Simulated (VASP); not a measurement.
# Gap of GaS, level by level

Aim: compute the gap of GaS from the cheapest level upwards and hold each value against experiment. The levels: LDA, PBEsol, PBE, TB-mBJ, HSE06, B3LYP and PBE + SOC. LASPH is on for some levels and off for others; the table marks which. The start is a cell from a database of measured crystal structures.

Method: LDA; plane waves and PAW (Ga_d, S), in the first sound run; inputs show where later runs differ, in VASP 6.6.1.

**What experiment says.**

For GaS, 2H beta layered hexagonal (layered crystal grown by chemical vapour transport with I2, 300 K), “Photoelectric Properties of GaS1−xSex (0 ≤ x ≤ 1) Layered Crystals” (2024, pmc:11054839) gives, by optical absorption, Tauc plot: band gap (indirect gap from Tauc plot) 2.58 eV [Tauc extrapolation of room-temperature absorption; excitonic effects not separated].

Report form: the programs' logs are mostly left out.

## 1. The structure

Symmetry: P6_3/mmc, No. 194, hexagonal system. The conventional cell has a = 3.585 Å, b = 3.585 Å, c = 15.500 Å, α = 90.00°, β = 90.00°, γ = 120.00°. Nearest to Ga lie 3 S at 2.34 Å and 1 Ga at 2.48 Å. Nearest to S lie 3 Ga at 2.34 Å. Farther neighbours and most contacts between anions are not listed.

## 2. Bands with LDA, k 5×5×1

The mesh alone shows little of the dispersion and can miss band extrema, so KPOINTS_OPT adds a path through the symmetry points after the self-consistent cycle. LDA, the lowest rung, knows the local density alone.

File INCAR:

```
SYSTEM = GaS
PREC = Accurate
ENCUT = 400
EDIFF = 1E-06
NELM = 100
ISMEAR = 0
SIGMA = 0.02
LREAL = .FALSE.
ALGO = Normal
GGA = CA
NBANDS = 59
LORBIT = 11
LWAVE = .FALSE.
LCHARG = .FALSE.
KPAR = 2
NCORE = 4
```

File POSCAR:

```
GaS
1.0
    3.5850000000      0.0000000000      0.0000000000
   -1.7925000000      3.1047010726      0.0000000000
    0.0000000000      0.0000000000     15.5000000000
Ga S
4 4
Direct
    0.3333333333      0.6666666667      0.1700000000
    0.6666666667      0.3333333333      0.6700000000
    0.3333333333      0.6666666667      0.3300000000
    0.6666666667      0.3333333333      0.8300000000
    0.3333333333      0.6666666667      0.6000000000
    0.6666666667      0.3333333333      0.1000000000
    0.3333333333      0.6666666667      0.9000000000
    0.6666666667      0.3333333333      0.4000000000
```

File KPOINTS:

```
Automatic mesh
0
Gamma
5 5 1
0 0 0
```

File KPOINTS_OPT:

```
Line mode
12
Line-mode
Reciprocal
  0.00000000   0.00000000   0.00000000 GAMMA
  0.50000000   0.00000000   0.00000000 M

  0.50000000   0.00000000   0.00000000 M
  0.33333333   0.33333333   0.00000000 K

  0.33333333   0.33333333   0.00000000 K
  0.00000000   0.00000000   0.00000000 GAMMA

  0.00000000   0.00000000   0.00000000 GAMMA
  0.00000000   0.00000000   0.50000000 A

  0.00000000   0.00000000   0.50000000 A
  0.50000000   0.00000000   0.50000000 L

  0.50000000   0.00000000   0.50000000 L
  0.33333333   0.33333333   0.50000000 H

  0.33333333   0.33333333   0.50000000 H
  0.00000000   0.00000000   0.50000000 A

  0.50000000   0.00000000   0.50000000 L
  0.50000000   0.00000000   0.00000000 M

  0.33333333   0.33333333   0.00000000 K
  0.33333333   0.33333333   0.50000000 H
```

Potentials, in the order of the species: Ga_d and S (PBE family, release 64).

Command:

```sh
mpirun -np 8 vasp_std
```

It took 39 s on 8 MPI ranks of Intel Xeon 6975P-C (Granite Rapids), shared host; peak memory 1.3 GiB.

Spin-orbit coupling is off here; it would split degenerate levels. The PAW data sets were made with PBE, though LDA sets exist; this is a small mismatch. At this level the cell is under a tension of 3.0 GPa, so at these settings it is away from equilibrium.

Numbers from this step:

| Item | Value |
| --- | --- |
| SCF cycles | 14 |
| electrons | 76 |
| bands | 59 |
| irreducible k-points | 5 |
| symmetry operations | 24 |
| free energy (TOTEN) | -38.45 eV |
| Fermi energy | 3.857 eV |
| pressure | -2.956 GPa |
| metallic | no |
| least gap on mesh and path | 1.428 eV |
| least direct gap on mesh and path | 1.428 eV |
| valence top at k | 0, 0, 0 |
| conduction bottom at k | 0, 0, 0 |
| least direct gap at k | 0, 0, 0 |

The electronic bands at the labelled points (eV, zero at the valence-band top; v1 is the highest filled band, c1 the lowest empty one):

```
          point     v4     v3     v2     v1    c1    c2    c3    c4
              Γ  -1.52  -1.42  -1.42   0.00  1.43  2.18  2.65  2.86
0.45 of the way  -2.16  -1.99  -1.05  -0.48  2.39  2.72  2.75  2.80
              M  -2.60  -2.39  -2.27  -1.68  1.44  1.48  1.94  2.21
0.45 of the way  -2.75  -2.27  -2.22  -1.67  2.10  2.21  2.22  2.90
              K  -2.39  -2.39  -2.00  -2.00  1.64  2.21  3.03  3.03
0.45 of the way  -2.90  -2.29  -1.00  -0.96  2.75  2.93  3.03  3.26
              Γ  -1.52  -1.42  -1.42   0.00  1.43  2.18  2.65  2.86
0.45 of the way  -1.43  -1.43  -1.33  -0.22  1.58  2.13  2.66  2.82
              A  -1.45  -1.45  -0.78  -0.78  1.91  1.91  2.73  2.73
0.55 of the way  -2.21  -2.21  -0.85  -0.85  2.21  2.21  2.60  2.60
              L  -2.61  -2.61  -1.97  -1.97  1.64  1.64  1.88  1.88
0.45 of the way  -2.47  -2.47  -1.90  -1.90  2.15  2.15  2.52  2.52
              H  -2.59  -2.59  -1.87  -1.87  1.88  1.88  2.92  2.92
0.45 of the way  -2.79  -2.79  -0.95  -0.95  2.89  2.89  3.11  3.11
              A  -1.45  -1.45  -0.78  -0.78  1.91  1.91  2.73  2.73
      jump to L  -2.61  -2.61  -1.97  -1.97  1.64  1.64  1.88  1.88
0.45 of the way  -2.62  -2.46  -2.16  -1.78  1.48  1.64  1.83  2.10
              M  -2.60  -2.39  -2.27  -1.68  1.44  1.48  1.94  2.21
      jump to K  -2.39  -2.39  -2.00  -2.00  1.64  2.21  3.03  3.03
0.55 of the way  -2.51  -2.51  -1.91  -1.91  1.71  2.08  2.96  2.96
              H  -2.59  -2.59  -1.87  -1.87  1.88  1.88  2.92  2.92
```

Of the projections kept (Ga, S), the largest for each band there; the rest of the weight can lie on other orbitals:

```
point      v4      v3       v2       v1       c1       c2       c3       c4
    Γ  S 0.81  S 0.83   S 0.83   S 0.74  Ga 0.53   S 0.52  Ga 0.71  Ga 0.71
    M  S 0.75  S 0.83  Ga 0.56  Ga 0.53  Ga 0.56  Ga 0.73  Ga 0.58  Ga 0.65
    K  S 0.85  S 0.85  Ga 0.66  Ga 0.66  Ga 0.63  Ga 0.53  Ga 0.66  Ga 0.66
    Γ  S 0.81  S 0.83   S 0.83   S 0.74  Ga 0.53   S 0.52  Ga 0.71  Ga 0.71
    A  S 0.83  S 0.83   S 0.68   S 0.68   S 0.52   S 0.52  Ga 0.71  Ga 0.71
    L  S 0.81  S 0.81  Ga 0.55  Ga 0.55  Ga 0.61  Ga 0.61  Ga 0.66  Ga 0.66
```

Force by atom:

```
atom  x (eV/Å)  y (eV/Å)  z (eV/Å)   size
 Ga1     0.000     0.000     0.189  0.189
 Ga2     0.000     0.000     0.189  0.189
 Ga3     0.000     0.000    -0.189  0.189
 Ga4     0.000     0.000    -0.189  0.189
  S5     0.000     0.000     0.256  0.256
  S6     0.000     0.000     0.256  0.256
  S7     0.000     0.000    -0.256  0.256
  S8     0.000     0.000    -0.256  0.256
```

The gap is 1.43 eV, direct at Γ. The gap lies -1.15 eV from the measured 2.58 eV, which is an indirect one, so the kind of gap is wrong too.

## 3. Bands with PBEsol, k 5×5×1

This step: PBEsol; plane waves and PAW (Ga_d, S) (VASP 6.6.1).

PBEsol restores the gradient expansion of exchange and is tuned for the cells of solids.

INCAR: that of step 2 with these lines changed.

```diff
@@ -9,3 +9,3 @@
 ALGO = Normal
-GGA = CA
+GGA = PS
 NBANDS = 59
```

POSCAR is that of step 2.

KPOINTS is that of step 2.

KPOINTS_OPT is that of step 2.

Command:

```sh
mpirun -np 8 vasp_std
```

Elapsed: 41 s, on 8 MPI ranks; peak memory 1.3 GiB; 5.1 min of CPU time.

The PAW data sets were made with PBE, which is usual practice but a small mismatch for other functionals.

Numbers from this step:

```yaml
free_energy_toten: -36.08 eV
fermi_energy: 3.978 eV
pressure: -1.004 GPa
least_gap_on_mesh_and_path: 1.471 eV
least_direct_gap_on_mesh_and_path: 1.546 eV
conduction_bottom_at_k: 0.5, 0, 0
```

The electronic bands at the labelled points (eV, zero at the valence-band top; v1 is the highest filled band, c1 the lowest empty one):

```
          point     v4     v3     v2     v1    c1    c2    c3    c4
              Γ  -1.49  -1.43  -1.43   0.00  1.55  2.27  2.72  2.93
0.45 of the way  -2.15  -1.99  -1.03  -0.47  2.45  2.81  2.83  2.84
              M  -2.60  -2.39  -2.23  -1.66  1.47  1.59  1.97  2.29
0.45 of the way  -2.74  -2.27  -2.19  -1.65  2.11  2.23  2.31  2.98
              K  -2.39  -2.39  -1.97  -1.97  1.66  2.21  3.12  3.12
0.45 of the way  -2.89  -2.30  -0.98  -0.94  2.78  3.02  3.05  3.34
              Γ  -1.49  -1.43  -1.43   0.00  1.55  2.27  2.72  2.93
0.45 of the way  -1.43  -1.43  -1.29  -0.21  1.69  2.22  2.74  2.90
              A  -1.46  -1.46  -0.75  -0.75  2.01  2.01  2.81  2.81
0.55 of the way  -2.21  -2.21  -0.83  -0.83  2.26  2.26  2.68  2.68
              L  -2.61  -2.61  -1.94  -1.94  1.68  1.68  1.96  1.96
0.45 of the way  -2.47  -2.47  -1.88  -1.88  2.17  2.17  2.61  2.61
              H  -2.58  -2.58  -1.85  -1.85  1.90  1.90  3.00  3.00
0.45 of the way  -2.78  -2.78  -0.94  -0.94  2.92  2.92  3.19  3.19
              A  -1.46  -1.46  -0.75  -0.75  2.01  2.01  2.81  2.81
      jump to L  -2.61  -2.61  -1.94  -1.94  1.68  1.68  1.96  1.96
0.45 of the way  -2.62  -2.47  -2.13  -1.76  1.53  1.73  1.86  2.18
              M  -2.60  -2.39  -2.23  -1.66  1.47  1.59  1.97  2.29
      jump to K  -2.39  -2.39  -1.97  -1.97  1.66  2.21  3.12  3.12
0.55 of the way  -2.50  -2.50  -1.89  -1.89  1.74  2.09  3.05  3.05
              H  -2.58  -2.58  -1.85  -1.85  1.90  1.90  3.00  3.00
```

Of the projections kept (Ga, S), the largest for each band there; the rest of the weight can lie on other orbitals:

```
point      v4      v3       v2       v1       c1       c2       c3       c4
    Γ  S 0.66  S 0.83   S 0.83   S 0.74  Ga 0.53   S 0.52  Ga 0.71  Ga 0.72
    M  S 0.75  S 0.83  Ga 0.57  Ga 0.54  Ga 0.56  Ga 0.73  Ga 0.57  Ga 0.66
    K  S 0.85  S 0.85  Ga 0.66  Ga 0.66  Ga 0.63  Ga 0.53  Ga 0.67  Ga 0.67
    Γ  S 0.66  S 0.83   S 0.83   S 0.74  Ga 0.53   S 0.52  Ga 0.71  Ga 0.72
    A  S 0.83  S 0.83   S 0.68   S 0.68   S 0.52   S 0.52  Ga 0.71  Ga 0.71
    L  S 0.81  S 0.81  Ga 0.56  Ga 0.56  Ga 0.60  Ga 0.60  Ga 0.67  Ga 0.67
```

Force by atom:

```
atom  x (eV/Å)  y (eV/Å)  z (eV/Å)   size
 Ga1     0.000     0.000     0.224  0.224
 Ga2     0.000     0.000     0.224  0.224
 Ga3     0.000     0.000    -0.224  0.224
 Ga4     0.000     0.000    -0.224  0.224
  S5     0.000     0.000     0.130  0.130
  S6     0.000     0.000     0.130  0.130
  S7     0.000     0.000    -0.130  0.130
  S8     0.000     0.000    -0.130  0.130
```

The gap is 1.47 eV, indirect, from Γ to M. Against LDA that is +0.04 eV; the cost is about the same. The gap lies -1.11 eV from the measured 2.58 eV.

## 4. Bands with PBE, k 5×5×1

This step: PBE; plane waves and PAW (Ga_d, S) (VASP 6.6.1).

PBE, the usual starting point, adds the gradient of the density.

INCAR: that of step 3 with these lines changed.

```diff
@@ -9,3 +9,3 @@
 ALGO = Normal
-GGA = PS
+GGA = PE
 NBANDS = 59
```

POSCAR is that of step 3.

KPOINTS is that of step 3.

KPOINTS_OPT is that of step 3.

Command:

```sh
mpirun -np 8 vasp_std
```

It took 42 s on 8 MPI ranks; peak memory 1.4 GiB.

At this level the cell is under a pressure of 2.1 GPa, so at these settings it is away from equilibrium.

Electronic bands along the path, in eV, zero at the valence-band top; v1 is the highest filled band, c1 the lowest empty one:

```
          point     v4     v3     v2     v1    c1    c2    c3    c4
              Γ  -1.45  -1.42  -1.42   0.00  1.65  2.35  2.83  3.04
0.45 of the way  -2.14  -1.98  -1.01  -0.47  2.55  2.86  2.90  2.93
              M  -2.58  -2.38  -2.19  -1.63  1.58  1.68  2.07  2.36
0.45 of the way  -2.72  -2.26  -2.15  -1.63  2.20  2.32  2.38  3.02
              K  -2.38  -2.38  -1.95  -1.95  1.77  2.30  3.16  3.16
0.45 of the way  -2.86  -2.29  -0.97  -0.93  2.87  3.06  3.12  3.37
              Γ  -1.45  -1.42  -1.42   0.00  1.65  2.35  2.83  3.04
0.45 of the way  -1.43  -1.43  -1.25  -0.20  1.78  2.29  2.85  3.01
              A  -1.45  -1.45  -0.72  -0.72  2.09  2.09  2.92  2.92
0.55 of the way  -2.20  -2.20  -0.82  -0.82  2.36  2.36  2.75  2.75
              L  -2.59  -2.59  -1.91  -1.91  1.78  1.78  2.04  2.04
0.45 of the way  -2.45  -2.45  -1.85  -1.85  2.25  2.25  2.67  2.67
              H  -2.55  -2.55  -1.83  -1.83  2.00  2.00  3.06  3.06
0.45 of the way  -2.75  -2.75  -0.93  -0.93  2.99  2.99  3.23  3.23
              A  -1.45  -1.45  -0.72  -0.72  2.09  2.09  2.92  2.92
      jump to L  -2.59  -2.59  -1.91  -1.91  1.78  1.78  2.04  2.04
0.45 of the way  -2.60  -2.45  -2.09  -1.73  1.63  1.82  1.96  2.25
              M  -2.58  -2.38  -2.19  -1.63  1.58  1.68  2.07  2.36
      jump to K  -2.38  -2.38  -1.95  -1.95  1.77  2.30  3.16  3.16
0.55 of the way  -2.48  -2.48  -1.87  -1.87  1.84  2.18  3.10  3.10
              H  -2.55  -2.55  -1.83  -1.83  2.00  2.00  3.06  3.06
```

Of the projections kept (Ga, S), the largest for each band there; the rest of the weight can lie on other orbitals:

```
point      v4      v3       v2       v1       c1       c2       c3       c4
    Γ  S 0.66  S 0.83   S 0.83   S 0.74  Ga 0.54   S 0.51  Ga 0.71  Ga 0.72
    M  S 0.76  S 0.83  Ga 0.57  Ga 0.53  Ga 0.57  Ga 0.73  Ga 0.58  Ga 0.66
    K  S 0.85  S 0.85  Ga 0.66  Ga 0.66  Ga 0.63  Ga 0.53  Ga 0.66  Ga 0.66
    Γ  S 0.66  S 0.83   S 0.83   S 0.74  Ga 0.54   S 0.51  Ga 0.71  Ga 0.72
    A  S 0.83  S 0.83   S 0.68   S 0.68   S 0.51   S 0.51  Ga 0.72  Ga 0.72
    L  S 0.81  S 0.81  Ga 0.55  Ga 0.55  Ga 0.60  Ga 0.60  Ga 0.67  Ga 0.67
```

The gap is 1.58 eV, indirect, from Γ to M. Against LDA that is +0.15 eV; the cost is about the same. The gap lies -1.00 eV from the measured 2.58 eV.

## 5. Bands with TB-mBJ, k 5×5×1

This step: TB-mBJ; plane waves and PAW (Ga_d, S) (VASP 6.6.1).

TB-mBJ is a local potential fitted to gaps: it costs far less than a hybrid but gives no energy.

INCAR: that of step 4 with these lines changed.

```diff
@@ -4,3 +4,3 @@
 EDIFF = 1E-06
-NELM = 100
+NELM = 150
 ISMEAR = 0
@@ -9,3 +9,4 @@
 ALGO = Normal
-GGA = PE
+METAGGA = MBJ
+LASPH = .TRUE.
 NBANDS = 59
```

POSCAR is that of step 4.

KPOINTS is that of step 4.

KPOINTS_OPT is that of step 4.

Command:

```sh
mpirun -np 8 vasp_std
```

Run time: 75 s. Hardware: 8 MPI ranks; peak memory 1.4 GiB; 9.8 min of CPU time.

This functional is a potential without an energy, so its energies, forces and stress mean nothing and are not read.

The electronic bands at the labelled points (eV, zero at the valence-band top; v1 is the highest filled band, c1 the lowest empty one):

```
          point     v4     v3     v2     v1    c1    c2    c3    c4
              Γ  -1.55  -1.55  -1.23   0.00  2.76  3.29  3.88  4.10
0.45 of the way  -2.20  -2.06  -0.90  -0.41  3.38  3.70  3.80  3.85
              M  -2.62  -2.27  -1.93  -1.49  2.25  2.71  2.76  3.31
0.45 of the way  -2.60  -2.19  -1.91  -1.49  2.75  2.87  3.39  3.93
              K  -2.29  -2.29  -1.79  -1.78  2.47  2.87  4.10  4.10
0.45 of the way  -2.83  -2.21  -0.90  -0.84  3.47  3.69  3.98  4.24
              Γ  -1.55  -1.55  -1.23   0.00  2.76  3.29  3.88  4.10
0.45 of the way  -1.56  -1.56  -1.05  -0.14  2.85  3.24  3.90  4.06
              A  -1.58  -1.58  -0.58  -0.58  3.07  3.07  3.97  3.97
0.55 of the way  -2.26  -2.26  -0.74  -0.74  3.16  3.16  3.70  3.70
              L  -2.45  -2.45  -1.70  -1.70  2.47  2.47  3.04  3.04
0.45 of the way  -2.34  -2.34  -1.68  -1.68  2.81  2.81  3.63  3.63
              H  -2.41  -2.41  -1.71  -1.71  2.65  2.65  3.97  3.97
0.45 of the way  -2.62  -2.62  -0.85  -0.85  3.58  3.58  4.12  4.12
              A  -1.58  -1.58  -0.58  -0.58  3.07  3.07  3.97  3.97
      jump to L  -2.45  -2.45  -1.70  -1.70  2.47  2.47  3.04  3.04
0.45 of the way  -2.61  -2.33  -1.85  -1.56  2.32  2.62  2.86  3.22
              M  -2.62  -2.27  -1.93  -1.49  2.25  2.71  2.76  3.31
      jump to K  -2.29  -2.29  -1.79  -1.78  2.47  2.87  4.10  4.10
0.55 of the way  -2.36  -2.36  -1.74  -1.74  2.53  2.79  4.02  4.02
              H  -2.41  -2.41  -1.71  -1.71  2.65  2.65  3.97  3.97
```

Of the projections kept (Ga, S), the largest for each band there; the rest of the weight can lie on other orbitals:

```
point      v4      v3       v2       v1       c1       c2       c3       c4
    Γ  S 0.85  S 0.85   S 0.66   S 0.74  Ga 0.55  Ga 0.51  Ga 0.69  Ga 0.69
    M  S 0.79  S 0.87  Ga 0.55  Ga 0.52  Ga 0.57  Ga 0.54  Ga 0.73  Ga 0.68
    K  S 0.89  S 0.89  Ga 0.65  Ga 0.65  Ga 0.61  Ga 0.54  Ga 0.68  Ga 0.68
    Γ  S 0.85  S 0.85   S 0.66   S 0.74  Ga 0.55  Ga 0.51  Ga 0.69  Ga 0.69
    A  S 0.84  S 0.84   S 0.70   S 0.70  Ga 0.52  Ga 0.52  Ga 0.69  Ga 0.69
    L  S 0.86  S 0.86  Ga 0.53  Ga 0.53  Ga 0.56  Ga 0.56  Ga 0.70  Ga 0.70
```

The gap is 2.25 eV, indirect, from Γ to M. Against LDA that is +0.82 eV; this run took 1.9 times the core time. The gap lies -0.33 eV from the measured 2.58 eV.

## 6. Starting orbitals for the hybrid

This step: PBE; plane waves and PAW (Ga_d, S) (VASP 6.6.1).

A hybrid converges badly from random orbitals, so a cheap semilocal run writes a WAVECAR on the same mesh first.

File INCAR:

```
SYSTEM = GaS
PREC = Accurate
ENCUT = 400
EDIFF = 1E-05
NELM = 100
ISMEAR = 0
SIGMA = 0.02
LREAL = .FALSE.
ALGO = Normal
GGA = PE
NBANDS = 47
LORBIT = 11
LWAVE = .TRUE.
LCHARG = .FALSE.
KPAR = 2
NCORE = 4
```

POSCAR is that of step 5.

KPOINTS is that of step 5.

Command:

```sh
mpirun -np 8 vasp_std
```

Run time: 5 s. Hardware: 8 MPI ranks; peak memory 1.2 GiB; 27 s of CPU time.

The gap is read on the k-mesh alone, so it is an upper bound where the band edges lie off the mesh.

A gap read on the k-mesh alone can miss the band edges.

This step gave:

```yaml
scf_cycles: 14
bands: 47
fermi_energy: 4.057 eV
pressure: 2.053 GPa
conduction_bottom_at_k: 0.4, 0, 0
gap_on_the_k_mesh: 1.633 eV
least_direct_gap_on_the_k_mesh: 1.645 eV
```

Force by atom:

```
atom  x (eV/Å)  y (eV/Å)  z (eV/Å)   size
 Ga1     0.000     0.000     0.246  0.246
 Ga2     0.000     0.000     0.246  0.246
 Ga3     0.000     0.000    -0.246  0.246
 Ga4     0.000     0.000    -0.246  0.246
  S5     0.000     0.000    -0.025  0.025
  S6     0.000     0.000    -0.025  0.025
  S7     0.000     0.000     0.025  0.025
  S8     0.000     0.000     0.025  0.025
```

## 7. Bands with HSE06, k 5×5×1

This step: HSE06; plane waves and PAW (Ga_d, S) (VASP 6.6.1).

HSE06 mixes in a quarter of exact exchange at short range, at far higher cost; in semiconductors this cures much of the gap error, while metals seldom gain.

File INCAR:

```
SYSTEM = GaS
PREC = Accurate
ENCUT = 400
EDIFF = 1E-06
NELM = 100
ISMEAR = 0
SIGMA = 0.02
LREAL = .FALSE.
ALGO = Normal
LHFCALC = .TRUE.
AEXX = 0.25
GGA = PE
HFSCREEN = 0.2
LASPH = .TRUE.
NBANDS = 47
PRECFOCK = Fast
LORBIT = 11
LWAVE = .FALSE.
LCHARG = .FALSE.
KPAR = 2
```

POSCAR is that of step 6.

KPOINTS is that of step 6.

KPOINTS_OPT: that of step 5 with these lines changed.

```diff
@@ -1,3 +1,3 @@
 Line mode
-12
+6
 Line-mode
```

The WAVECAR or CHGCAR of an earlier step is read.

Command:

```sh
mpirun -np 8 vasp_std
```

Wall time 28 min (8 MPI ranks); peak memory 2.8 GiB; 2.7 h of CPU time.

The k-mesh is coarse for exact exchange; levels may shift by about 0.1 eV on a finer one.

Electronic bands along the path, in eV, zero at the valence-band top; v1 is the highest filled band, c1 the lowest empty one:

```
          point     v4     v3     v2     v1    c1    c2    c3    c4
              Γ  -1.55  -1.55  -1.51   0.00  2.68  3.39  3.85  4.06
0.40 of the way  -2.20  -2.05  -1.09  -0.36  3.71  3.94  4.05  4.07
              M  -2.81  -2.64  -2.29  -1.72  2.31  2.64  2.84  3.37
0.40 of the way  -3.03  -2.53  -2.25  -1.71  2.84  3.08  3.26  4.02
              K  -2.65  -2.65  -2.04  -2.04  2.47  3.02  4.26  4.26
0.40 of the way  -3.37  -2.50  -1.21  -1.08  3.56  3.84  4.09  4.49
              Γ  -1.55  -1.55  -1.51   0.00  2.68  3.39  3.85  4.06
0.40 of the way  -1.56  -1.56  -1.34  -0.14  2.77  3.34  3.86  4.03
              A  -1.58  -1.58  -0.72  -0.72  3.10  3.10  3.93  3.93
0.40 of the way  -2.10  -2.10  -0.66  -0.66  3.80  3.80  4.06  4.06
              L  -2.86  -2.86  -2.00  -2.00  2.55  2.55  3.01  3.01
0.40 of the way  -2.72  -2.72  -1.95  -1.95  2.96  2.96  3.60  3.60
              H  -2.80  -2.80  -1.95  -1.95  2.71  2.71  4.11  4.11
0.40 of the way  -2.93  -2.93  -1.14  -1.14  3.70  3.70  4.30  4.30
              A  -1.58  -1.58  -0.72  -0.72  3.10  3.10  3.93  3.93
      jump to L  -2.86  -2.86  -2.00  -2.00  2.55  2.55  3.01  3.01
0.40 of the way  -2.84  -2.73  -2.17  -1.84  2.40  2.71  2.80  3.22
              M  -2.81  -2.64  -2.29  -1.72  2.31  2.64  2.84  3.37
      jump to K  -2.65  -2.65  -2.04  -2.04  2.47  3.02  4.26  4.26
0.60 of the way  -2.75  -2.75  -1.98  -1.98  2.56  2.88  4.16  4.16
              H  -2.80  -2.80  -1.95  -1.95  2.71  2.71  4.11  4.11
```

Of the projections kept (Ga, S), the largest for each band there; the rest of the weight can lie on other orbitals:

```
point      v4      v3       v2       v1       c1       c2       c3       c4
    Γ  S 0.83  S 0.83   S 0.63   S 0.72  Ga 0.54  Ga 0.51  Ga 0.70  Ga 0.70
    M  S 0.76  S 0.84  Ga 0.59  Ga 0.55  Ga 0.58  Ga 0.75  Ga 0.58  Ga 0.69
    K  S 0.86  S 0.86  Ga 0.68  Ga 0.68  Ga 0.64  Ga 0.54  Ga 0.69  Ga 0.69
    Γ  S 0.83  S 0.83   S 0.63   S 0.72  Ga 0.54  Ga 0.51  Ga 0.70  Ga 0.70
    A  S 0.83  S 0.83   S 0.67   S 0.67  Ga 0.51  Ga 0.51  Ga 0.70  Ga 0.70
    L  S 0.82  S 0.82  Ga 0.57  Ga 0.57  Ga 0.59  Ga 0.59  Ga 0.71  Ga 0.71
```

The gap is 2.31 eV, indirect, from Γ to M. Against LDA that is +0.88 eV; this run took 43 times the core time, on fewer points of the path. The gap lies -0.27 eV from the measured 2.58 eV.

[end of part 1 of 2]

[Lines on the potential files, build, host, timing and source positions are cut from VASP's logs without a mark.]

[Logs are printed without paths, hosts, clocks, repeated set-up lines and the standing remarks that a program may print on its own settings, such as how far it seeks lower states.]

[Hosts, paths, dates, database ids (printed as entryN), source tags and the programs' standing remarks are cut or masked in the printed files.]

[A measured line is paired with the nearest computed mode of its activity, which favours agreement.]

[In band tables of VASP the shares of atoms and orbitals are scaled to a sum of 1 inside the atoms' spheres.]
